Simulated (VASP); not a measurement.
Cr (bcc, AFM order): the cohesive energy from VASP (plane waves, PAW) at several levels of theory. Atoms are spin-polarised in a large box without symmetry, with the spin fixed by Hund's rule, and may not be in the lowest state of each functional; no zero-point energy is added. The crystal was set up as an antiferromagnet, but under LDA and PBEsol it is non-magnetic; the moments are about ±1.1 μB under PBE, ±1.5 under RPBE, ±0.9 under PBE-D3(BJ) and ±2.7 under r2SCAN.

| level | cohesive energy (eV/atom) | error against measurement |
|---|---|---|
| LDA | 5.72 | +37.7 % |
| PBE | 4.08 | -1.6 % |
| PBEsol | 4.71 | +13.4 % |
| RPBE | 3.53 | -14.9 % |
| PBE-D3(BJ) | 4.58 | +10.3 % |
| r2SCAN | 3.48 | -16.1 % |

Measured: 4.15 eV/atom at 0 K (as given by Subrata Jana et al., The Journal of Chemical Physics (2018), arXiv:1807.00350; finite-temperature (and zero-point) corrections as in the cited sets).

The cell of the LDA run:

Space group Im-3m (No. 229); a = b = c = 2.7893 Å, α = β = γ = 90.00°

| atom | site | symmetry | x | y | z |
|---|---|---|---|---|---|
| Cr | 2a | m-3m | 0.0000 | 0.0000 | 0.0000 |

Only levels that ran to the end are used. Left out are those held back, those with too coarse a band path, GW runs whose mesh misses a band edge, hybrids' fits of cells that aren't cubic and levels without matching references; a question may draw on a part of the rest.
